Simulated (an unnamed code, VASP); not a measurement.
## Si (Silicon) in two plane-wave programs

Wanted: the spread between two codes on one cell, functional and k mesh. The cell is taken from a series of runs on this material, whose earlier steps may have relaxed, scaled, displaced or heated it; both programs get it as it stands.

Calculated with the unnamed code; plane waves, with VASP 6.6.1 beside it; r2SCANh with an exact-exchange share of 0.1.

### 1. Set-up

It takes space group Fd-3m (No. 227, cubic). The conventional cell has a = 5.431 Å, b = 5.431 Å, c = 5.431 Å, α = 90.00°, β = 90.00°, γ = 90.00°. Nearest to Si lie 4 Si at 2.35 Å.

As a file:

```xyz
2
Lattice="0.0000 2.7155 2.7155 2.7155 0.0000 2.7155 2.7155 2.7155 0.0000" Properties=species:S:1:pos:R:3 pbc="T T T"
Si    0.0000    0.0000    0.0000
Si    1.3577    1.3577    1.3577
```

### 2. VASP: single point, r2SCANh with an exact-exchange share of 0.1

A single point takes one fixed geometry, so differences don't come from the geometry; what else differs is listed under the comparison.

Lines of VASP's logs that name or quote its potential files are left out.

The run reads the wave functions of an earlier VASP run, which isn't shown here.

File INCAR:

```
SYSTEM = Si
PREC = Accurate
ENCUT = 400
EDIFF = 1E-06
NELM = 100
ISMEAR = 0
SIGMA = 0.02
LREAL = .FALSE.
ALGO = Normal
LHFCALC = .TRUE.
AEXX = 0.1
METAGGA = R2SCAN
LASPH = .TRUE.
NBANDS = 10
PRECFOCK = Fast
LORBIT = 11
LWAVE = .FALSE.
LCHARG = .FALSE.
KPAR = 8
ISIF = 2
```

File POSCAR:

```
Si
1.0
    0.0000000000      2.7154800000      2.7154800000
    2.7154800000      0.0000000000      2.7154800000
    2.7154800000      2.7154800000      0.0000000000
Si
2
Direct
    0.0000000000      0.0000000000      0.0000000000
    0.2500000000      0.2500000000      0.2500000000
```

File KPOINTS:

```
Automatic mesh
0
Gamma
6 6 6
0 0 0
```

PAW data sets: Si (PBE family, release 64).

Command:

```sh
$ mpirun -np 8 vasp_std
```

Numbers of over 12 decimals in the logs are rounded to 6 here.

Output:

```text
[banner, memory and clock lines left out]
running    8 mpi-ranks, on    1 nodes
 distrk:  each k-point on    1 cores,    8 groups
 distr:  one band on    1 cores,    1 groups

 POSCAR found type information on POSCAR Si
 POSCAR found :  1 types and       2 ions
|                                                                             |
|           W    W    AA    RRRRR   N    N  II  N    N   GGGG   !!!           |
|           W    W   A  A   R    R  NN   N  II  NN   N  G    G  !!!           |
|           W    W  A    A  R    R  N N  N  II  N N  N  G       !!!           |
|           W WW W  AAAAAA  RRRRR   N  N N  II  N  N N  G  GGG   !            |
|           WW  WW  A    A  R   R   N   NN  II  N   NN  G    G                |
|           W    W  A    A  R    R  N    N  II  N    N   GGGG   !!!           |
|                                                                             |
|     For optimal performance we recommend to set                             |
|       NCORE = 2 up to number-of-cores-per-socket                            |
|     NCORE specifies how many cores store one orbital (NPAR=cpu/NCORE).      |
|     This setting can greatly improve the performance of VASP for DFT.       |
|     The default, NCORE=1 might be grossly inefficient on modern             |
|     multi-core architectures or massively parallel machines. Do your        |
|     Unfortunately you need to use the default for GW and RPA                |
|     calculations (for HF NCORE is supported but not extensively tested      |
|     yet).                                                                   |
|                                                                             |

|                                                                             |
|               ----> ADVICE to this user running VASP <----                  |
|                                                                             |
|     You enforced a specific xc type in the INCAR file but a different       |
|     [... a line on the potential file left out ...]
|     I HOPE YOU KNOW WHAT YOU ARE DOING!                                     |
|                                                                             |

 LDA part: xc-table for (None), standard interpolation
 found WAVECAR, reading the header
 POSCAR, INCAR and KPOINTS ok, starting setup
 FFT: planning ... GRIDC
 FFT: planning ... GRID_SOFT
 FFT: planning ... GRID
 reading WAVECAR
 the WAVECAR file was read successfully
 initial charge from wavefunction
 entering main loop
       N       E                     dE             d eps       ncg     rms          rms(c)
DAV:   1    -0.179349520432E+02   -0.17935E+02   -0.49227E-01   320   0.506E+00    0.356E+00
DAV:   2    -0.179374970242E+02   -0.25450E-02   -0.76552E-03   388   0.699E-01    0.245E+00
DAV:   3    -0.179373549682E+02    0.14206E-03   -0.13011E-04   350   0.854E-02    0.148E+00
DAV:   4    -0.179372337099E+02    0.12126E-03   -0.20169E-05   344   0.298E-02    0.871E-01
DAV:   5    -0.179371700729E+02    0.63637E-04   -0.76508E-06   340   0.189E-02    0.510E-01
DAV:   6    -0.179371380717E+02    0.32001E-04   -0.29065E-06   332   0.120E-02    0.297E-01
DAV:   7    -0.179371217233E+02    0.16348E-04   -0.10167E-06   222   0.750E-03    0.174E-01
DAV:   8    -0.179371131214E+02    0.86019E-05   -0.53442E-07   160   0.577E-03    0.100E-01
DAV:   9    -0.179371084946E+02    0.46268E-05   -0.18775E-07   160   0.348E-03    0.579E-02
DAV:  10    -0.179371059509E+02    0.25437E-05   -0.84272E-08   160   0.235E-03    0.332E-02
DAV:  11    -0.179371045279E+02    0.14230E-05   -0.35664E-08   160   0.150E-03    0.190E-02
DAV:  12    -0.179371037257E+02    0.80221E-06   -0.16937E-08   160   0.104E-03
   1 F= -.17937104E+02 E0= -.17937104E+02  d E =-.235259E-23
```

From OUTCAR (step 2):

```text
ion  position               nearest neighbor table
   1  0.000  0.000  0.000-   2 2.35   2 2.35   2 2.35   2 2.35
   2  0.250  0.250  0.250-   1 2.35   1 2.35   1 2.35   1 2.35

  LATTYP: Found a face centered cubic cell.
 ALAT       =     5.4309600000

 Subroutine GETGRP returns: Found 48 space group operations
 (whereof 24 operations were pure point group operations)

The static configuration has the point symmetry T_d .
 The point group associated with its full space group is O_h .

 Found     16 irreducible k-points:

   k-points           NKPTS =     16   k-points in BZ     NKDIM =    216   number of bands    NBANDS=     10

   dimension x,y,z NGX =    28 NGY =   28 NGZ =   28
   dimension x,y,z NGXF=    56 NGYF=   56 NGZF=   56

   ENCUT  =  400.0 eV  29.40 Ry    5.42 a.u.   6.26  6.26  6.26*2*pi/ulx,y,z

   NELECT =       8.0000    total number of electrons

 k-points in reciprocal lattice and weights: Automatic mesh
   0.00000000  0.00000000  0.00000000       0.005
   0.16666667  0.00000000  0.00000000       0.037
   0.33333333  0.00000000  0.00000000       0.037
   0.50000000  0.00000000  0.00000000       0.019
   0.16666667  0.16666667  0.00000000       0.028
   0.33333333  0.16666667  0.00000000       0.111
   0.50000000  0.16666667  0.00000000       0.111
  -0.33333333  0.16666667  0.00000000       0.111
  -0.16666667  0.16666667  0.00000000       0.056
[...]
-0.33333333  0.33333333  0.16666667       0.111
  -0.33333333  0.50000000  0.16666667       0.056

  exchange ACFDT corr.  =         0.00000000  see jH, gK, PRB 81, 115126

 average (electrostatic) potential at core
       1 -84.1761       2 -84.1761

 E-fermi :   5.6319

 k-point     1 :       0.0000    0.0000    0.0000
  band No.  band energies     occupation
      1      -7.5206      2.00000
      2       5.4968      2.00000
      3       5.4968      2.00000
      4       5.4968      2.00000
      5       8.7748      0.00000
      6       8.7748      0.00000
      7       8.7748      0.00000
      8      10.0080      0.00000
      9      14.2625      0.00000
    ...

 k-point     2 :       0.1667    0.0000    0.0000
  band No.  band energies     occupation
      1      -7.1277      2.00000
      2       2.9593      2.00000
      3       5.0099      2.00000
      4       5.0099      2.00000
      5       8.6705      0.00000
      6       9.4787      0.00000
      7       9.4787      0.00000
      8      12.1061      0.00000
      9      13.6027      0.00000
    ...

 k-point     3 :       0.3333    0.0000    0.0000
  band No.  band energies     occupation
      1      -6.0215      2.00000
      2      -0.2801      2.00000
      3       4.3983      2.00000
      4       4.3983      2.00000
      5       8.0859      0.00000
      6       9.8043      0.00000
      7       9.8043      0.00000
      8      14.5566      0.00000
      9      14.6011      0.00000
    ...

  Total        0.0105276      0.0105276      0.0105276      0.0000000      0.0000000      0.0000000
  in kB        0.4211811      0.4211811      0.4211811      0.0000000      0.0000000      0.0000000
  external PRESSURE =       0.4211811 kB  Pullay stress =       0.0000000 kB

  energy-cutoff  :      400.00
  volume of cell :       40.05
      direct lattice vectors                 reciprocal lattice vectors
     0.000000000  2.715480000  2.715480000    -0.184129509  0.184129509  0.184129509
     2.715480000  0.000000000  2.715480000     0.184129509 -0.184129509  0.184129509
     2.715480000  2.715480000  0.000000000     0.184129509  0.184129509 -0.184129509

 POSITION                                       TOTAL-FORCE (eV/Angst)
 -----------------------------------------------------------------------------------
      0.00000      0.00000      0.00000         0.000000      0.000000      0.000000
      1.35774      1.35774      1.35774        -0.000000     -0.000000     -0.000000
 -----------------------------------------------------------------------------------
    total drift:                                0.000000      0.000000      0.000000

  FREE ENERGIE OF THE ION-ELECTRON SYSTEM (eV)
  ---------------------------------------------------
  free  energy   TOTEN  =       -17.9371037257 eV

  energy  without entropy=      -17.9371037257  energy(sigma->0) =      -17.93710373

 total charge
# of ion       s       p       d       tot
------------------------------------------
    1        0.749   0.973   0.000   1.722
    2        0.749   0.973   0.000   1.722
--------------------------------------------------
tot          1.497   1.946   0.000   3.443

[... 3 further parts left out ...]
```

The run ends at a pressure of 0.04 GPa.

### 3. The unnamed code: single point, r2SCANh with an exact-exchange share of 0.1

The unnamed code runs on its default PAW (the set named soft_2) files.

The same cell, functional, mesh and smearing now go to the unnamed code, which takes its cutoff from its data sets.

File input.yaml:

```yaml
crystal:
  lattice:
    - [0.0, 2.71548, 2.71548]
    - [2.71548, 0.0, 2.71548]
    - [2.71548, 2.71548, 0.0]
  atoms:
    - { symbol: Si, position: [0.0, 0.0, 0.0] }
    - { symbol: Si, position: [0.25, 0.25, 0.25] }
kpoints:
  mp_grid: { grid: [6, 6, 6] }
  band_path:
    path:
      - [0.0, 0.0, 0.0]
      - [0.5, 0.0, 0.5]
      - [0.625, 0.25, 0.625]
      - [0.375, 0.375, 0.75]
      - [0.5, 0.5, 0.5]
      - [0.5, 0.25, 0.75]
      - [0.4, 0.0, 0.4]
    npoints: 1
hamiltonian:
  xc: r2scanh
scf:
  occupations: { method: gaussian, width: 0.02 }
  n_extra_bands: 5
output:
  eigenvalues: true
  populations: true
```

Command:

```sh
$ dft run input.yaml --threads 8 --pin off --max-ram 16384MiB --backend cpu --events-out ev --progress --plain --runs-dir out
```

Output:

```text
scf.n_extra_bands = 5 over 4 filled bands (N_el = 8.0): the run solves 9 bands
Engine: dft, aarch64-unknown-linux-gnu
Pseudopotentials: kind: paw
Pseudopotential: Si, paw, valence charge 4, recommended cutoff 500 eV (meta_gga), Si.paw
Functional definition: r2SCANh
  parameter a = 0.1
  parameter k0 = 0.174
  parameter k1 = 0.065
  parameter a1 = 4.9479
  exchange = (1 - a)*r2scan_x(k0 = k0, k1 = k1, a1 = a1) + a*exact_x
  correlation = r2scan_c
Crystal: 2 atoms, lattice volume = 40.047 Å³
Basis set: ecut = 500 eV, 965 PW (Γ), exchange–correlation on 120×120×120 points (64 copies of the dense FFT grid, shifted against one another)
Bands: 9, of which v1, the nominal top of the filled ones, is band 4 counted from 1 (3 counted from 0)
Symmetry: 48 space group operations
Space group: Fd-3m (ITA 227), of the structure as read, at distance tolerance 3.4e-5 Å
k-points: 16 of 216
Non-local potential: Si, projectors of the file, l = 0: 2, l = 1: 2, l = 2: 2
PAW form: soft (Blöchl's): semilocal exchange-correlation on the pseudo side does not see the compensation charge
PAW frozen core: Si, regenerated for the run's functional, and the local potential with it (the file was generated under x = pbe(κ = 0.804, μ = 0.219515), c = pbe(β = 0.066725))
PAW one-centre angular grid: Si, 302 points (default); XC on 160 Gauss nodes
Initial density: superposition of atomic densities (neutral atoms: chi_scale 0, normalization atom), corrected by the library's trained network
Initial wavefunctions: pseudopotential atomic-orbital guess
Functional: x = r2scan, c = r2scan; τ floored in thin density (d = 2e-4 eV/Å³), warm-up for x = 0.9 r2scan + 0.1 exact, c = r2scan; τ floored in thin density (d = 2e-4 eV/Å³)
SCF iter   1: F=—  HF=-1278.094321 eV  |F-HF|=—  |Δ(HF+E_count)|=         —  Δρ=3.37e-3  dr2=3.09e-3  dr2_τ=1.27e-2  ethr=1.77e-3  ⟨swp⟩=9.1  Hψ=767  notcnv=0
preconditioner: auto → none  [insulator: Δε(μ)=0.871 eV  Ē_g=10.972 eV  σ=0.020 eV  W_gap=1.00  n_scr=8 (ndim 8)  ℏωp=16.6 eV  f_vac=0.000  D(μ)=0.00/eV (n_scr^D=0)]
SCF iter   2: F=—  HF=-1278.110300 eV  |F-HF|=—  |Δ(HF+E_count)|=   1.60e-2  Δρ=1.93e-3  dr2=9.84e-4  dr2_τ=4.73e-6  ethr=3.87e-5  ⟨swp⟩=4.8  Hψ=462  notcnv=0  defer=6
iter 3 solved again at ethr=3.61e-7 eV; its pass at ethr=1.23e-5 eV (dr2=2.88e-5 eV) is discarded
SCF iter   3: F=-1278.110285 eV  HF=-1278.110281 eV  |F-HF|=3.87e-6  |Δ(HF+E_count)|=   1.88e-5  Δρ=2.95e-4  dr2=2.75e-5  dr2_τ=6.73e-7  ethr=3.61e-7  ⟨swp⟩=2.6  Hψ=513  notcnv=0  defer=3
SCF 1 stopped early in 3 iterations: F = -1278.110285 eV  dr2 = 2.75e-5
  greatest PAW one-centre occupation: 0.642 electrons in one spin orbital (limit 2), on the Si atom at site 1 (counted from 0), in its partial waves of l = 0
Initial density: handed on by an earlier stage of this run
Initial wavefunctions: those handed on with the density
Functional: x = 0.9 r2scan + 0.1 exact, c = r2scan; τ floored in thin density (d = 2e-4 eV/Å³)
Frozen-core exchange: fock
SCF iter   1: F=—  HF=-1277.968785 eV  |F-HF|=—  |Δ(HF+E_count)|=         —  Δρ=3.88e-4  dr2=3.13e-5  dr2_τ=1.62e-6  ethr=3.44e-6  ⟨swp⟩=6.1  Hψ=614  notcnv=0
preconditioner: auto → none  [insulator: Δε(μ)=1.335 eV  Ē_g=11.722 eV  σ=0.020 eV  W_gap=1.00  n_scr=8 (ndim 8)  ℏωp=16.6 eV  f_vac=0.000  D(μ)=0.00/eV (n_scr^D=0)]
SCF iter   2: F=—  HF=-1277.968787 eV  |F-HF|=—  |Δ(HF+E_count)|=   1.83e-6  Δρ=1.47e-4  dr2=1.27e-5  dr2_τ=9.65e-8  ethr=3.55e-7  ⟨swp⟩=2.0  Hψ=208  notcnv=0
SCF iter   3: F=—  HF=-1277.968930 eV  |F-HF|=—  |Δ(HF+E_count)|=   1.43e-4  Δρ=8.71e-5  dr2=1.78e-6  dr2_τ=1.34e-8  ethr=4.67e-8  ⟨swp⟩=4.1  Hψ=311  notcnv=0  defer=1
SCF iter   4: F=-1277.968930 eV  HF=-1277.968930 eV  |F-HF|=3.73e-8  |Δ(HF+E_count)|=   2.93e-7  Δρ=1.93e-5  dr2=1.19e-7  dr2_τ=3.88e-10  ethr=2.15e-8  ⟨swp⟩=2.1  Hψ=213  notcnv=0  defer=1
SCF 2 stopped early in 4 iterations: F = -1277.968930 eV  dr2 = 1.19e-7
  greatest PAW one-centre occupation: 0.643 electrons in one spin orbital (limit 2), on the Si atom at site 1 (counted from 0), in its partial waves of l = 0
hybrid outer 1: dexx = +1.410e-4 eV, tail = 2.58e-7 eV
Frozen-core exchange: fock
SCF iter   1: F=—  HF=-1277.968931 eV  |F-HF|=—  |Δ(HF+E_count)|=         —  Δρ=3.49e-6  dr2=3.14e-9  dr2_τ=1.49e-10  ethr=1.61e-8  ⟨swp⟩=5.9  Hψ=475  notcnv=0
preconditioner: auto → none  [insulator: Δε(μ)=1.341 eV  Ē_g=11.723 eV  σ=0.020 eV  W_gap=1.00  n_scr=8 (ndim 8)  ℏωp=16.6 eV  f_vac=0.000  D(μ)=0.00/eV (n_scr^D=0)]
SCF iter   2: F=-1277.968931 eV  HF=-1277.968931 eV  |F-HF|=3.44e-10  |Δ(HF+E_count)|=   3.56e-9  Δρ=2.67e-6  dr2=1.94e-9  dr2_τ=2.02e-11  ethr=3.39e-11  ⟨swp⟩=3.4  Hψ=283  notcnv=0
SCF 3 converged in 2 iterations: F = -1277.968931 eV  dr2 = 1.94e-9
hybrid outer 2: dexx = +4.659e-9 eV, tail = 4.14e-9 eV, Δε = 2.35e-4 eV (about 4.21e-5 eV left of the loop's levels)
NSCF: frozen V_eff on 7 k-points
hybrid SCF converged: 2 outer / 6 inner (+3 warm-up), last move |dexx| = 4.66e-9 eV, tail = 4.14e-9 eV
Stability not checked: this state was not tested for a lower state beside it, because the functional holds exact exchange (a hybrid, or Hartree-Fock), whose exchange loop this test does not read (fock_operator; see scf.lower_state_search)
Free energy (F): -1277.968931 eV
Frozen-core exchange: fock
Harris-Foulkes:  -1277.968931 eV  (|F-HF|=3.44e-10)
Internal energy: -1277.968931 eV  (E = F + TS)
E sigma→0 (E₀):  -1277.968931 eV
Fermi energy:    6.595006 eV
--- Per-component energies (eV) ---
  E_band       = 3.355206
  E_kinetic    = 81.149944
  E_local      = -53.240185  (includes V_loc(G=0)·N_el)
  E_nonlocal   = 49.879430
  E_hartree    = 14.954442
  E_xc         = -94.065428
  E_vxc        = -90.355410  (∫ρ·V_xc dr)
  E_exx        = -5.763431  (= α·E_x^exact, valence–valence)
  E_paw        = -1042.183601  (= ΣΔE_a)
  E_vpaw       = -5.725895  (= ΣTr[D̂ρ^β])
  E_aug_tail   = 0.000008  (compensation charges beyond the density's cutoff)
  E_vtau       = 3.265258  (kinetic-family band-sum trace: ∫τ·v_τ [+ j·A + Jᵃ·Aᵃ] dr)
  E_ewald      = -228.520872
  E_core_change = -0.179239  (= ΣΔE_core)
  E_smearing   = -0.000000  (= −TS)
  E_closure    = -0.000000  (closes the sum)
  Σ components = -1277.968931   (vs F -1277.968931, Δ=2.27e-13)
--- Band table (eV; the first three rows and the last of 16) ---
  k-point 0: bands = ["-7.1057", "5.9247", "5.9247", "5.9247", "9.1739", "9.1739", "9.1739", "10.4159", "14.6456"]
  k-point 1: bands = ["-6.7126", "3.3776", "5.4355", "5.4355", "9.0726", "9.8802", "9.8802", "12.5192", "13.9894"]
  k-point 2: bands = ["-5.6062", "0.1351", "4.8220", "4.8220", "8.4873", "10.2038", "10.2038", "14.9630", "14.9911"]
  k-point 15: bands = ["-2.4469", "-2.4469", "1.9596", "1.9596", "9.4318", "9.4318", "13.7777", "13.7777", "17.8709"]
--- Löwdin populations: 2 sites ---
  site symbol       q [e]
     0     Si      3.9607
     1     Si      3.9607
  spilling = 0.009823 (of n_electrons = 8.000000)
```

It took 16 s on 8 threads of Arm Neoverse N1, shared host; peak memory 1.1 GiB.

### 4. Side by side

Known differences besides the potentials themselves: exact exchange at q = 0 is treated differently, which shows on coarse meshes; VASP keeps PBE cores, the unnamed code makes them for the functional; the cutoff is 500 eV in the unnamed code and 400 eV in VASP; VASP takes a coarser grid for exact exchange (PRECFOCK = Fast). Total energies have different zeros and are not compared.

The two programs side by side:

| quantity | unnamed code | VASP | difference |
| --- | --- | --- | --- |
| gap on the k mesh (eV) | 1.341 | 1.369 | -0.029 |

A gap on the mesh is an upper bound, since the band edges may lie between its points.

### 5. Summary of results

```json
{
 "difference in gap on the k mesh (single point, r2SCANh with an exact-exchange share of 0.1)": "-0.029 eV"
}
```

**Reading.** The difference in gap on the k mesh is -0.029 eV (single point, r2SCANh with an exact-exchange share of 0.1), within the 0.08 eV picked in this series as the mark of a large difference. Such differences can come from data sets, numerical settings and the points named under the comparisons, not from the functional's error against experiment.

[Lines on the potential files, build, host, timing and source positions are cut from VASP's logs without a mark.]

[Logs are printed without paths, hosts, clocks, repeated set-up lines and the standing remarks that a program may print on its own settings, such as how far it seeks lower states.]

[Hosts, paths, dates, database ids (printed as entryN), source tags and the programs' standing remarks are cut or masked in the printed files.]

[VASP runs that did not converge can be left out without a line of their own.]
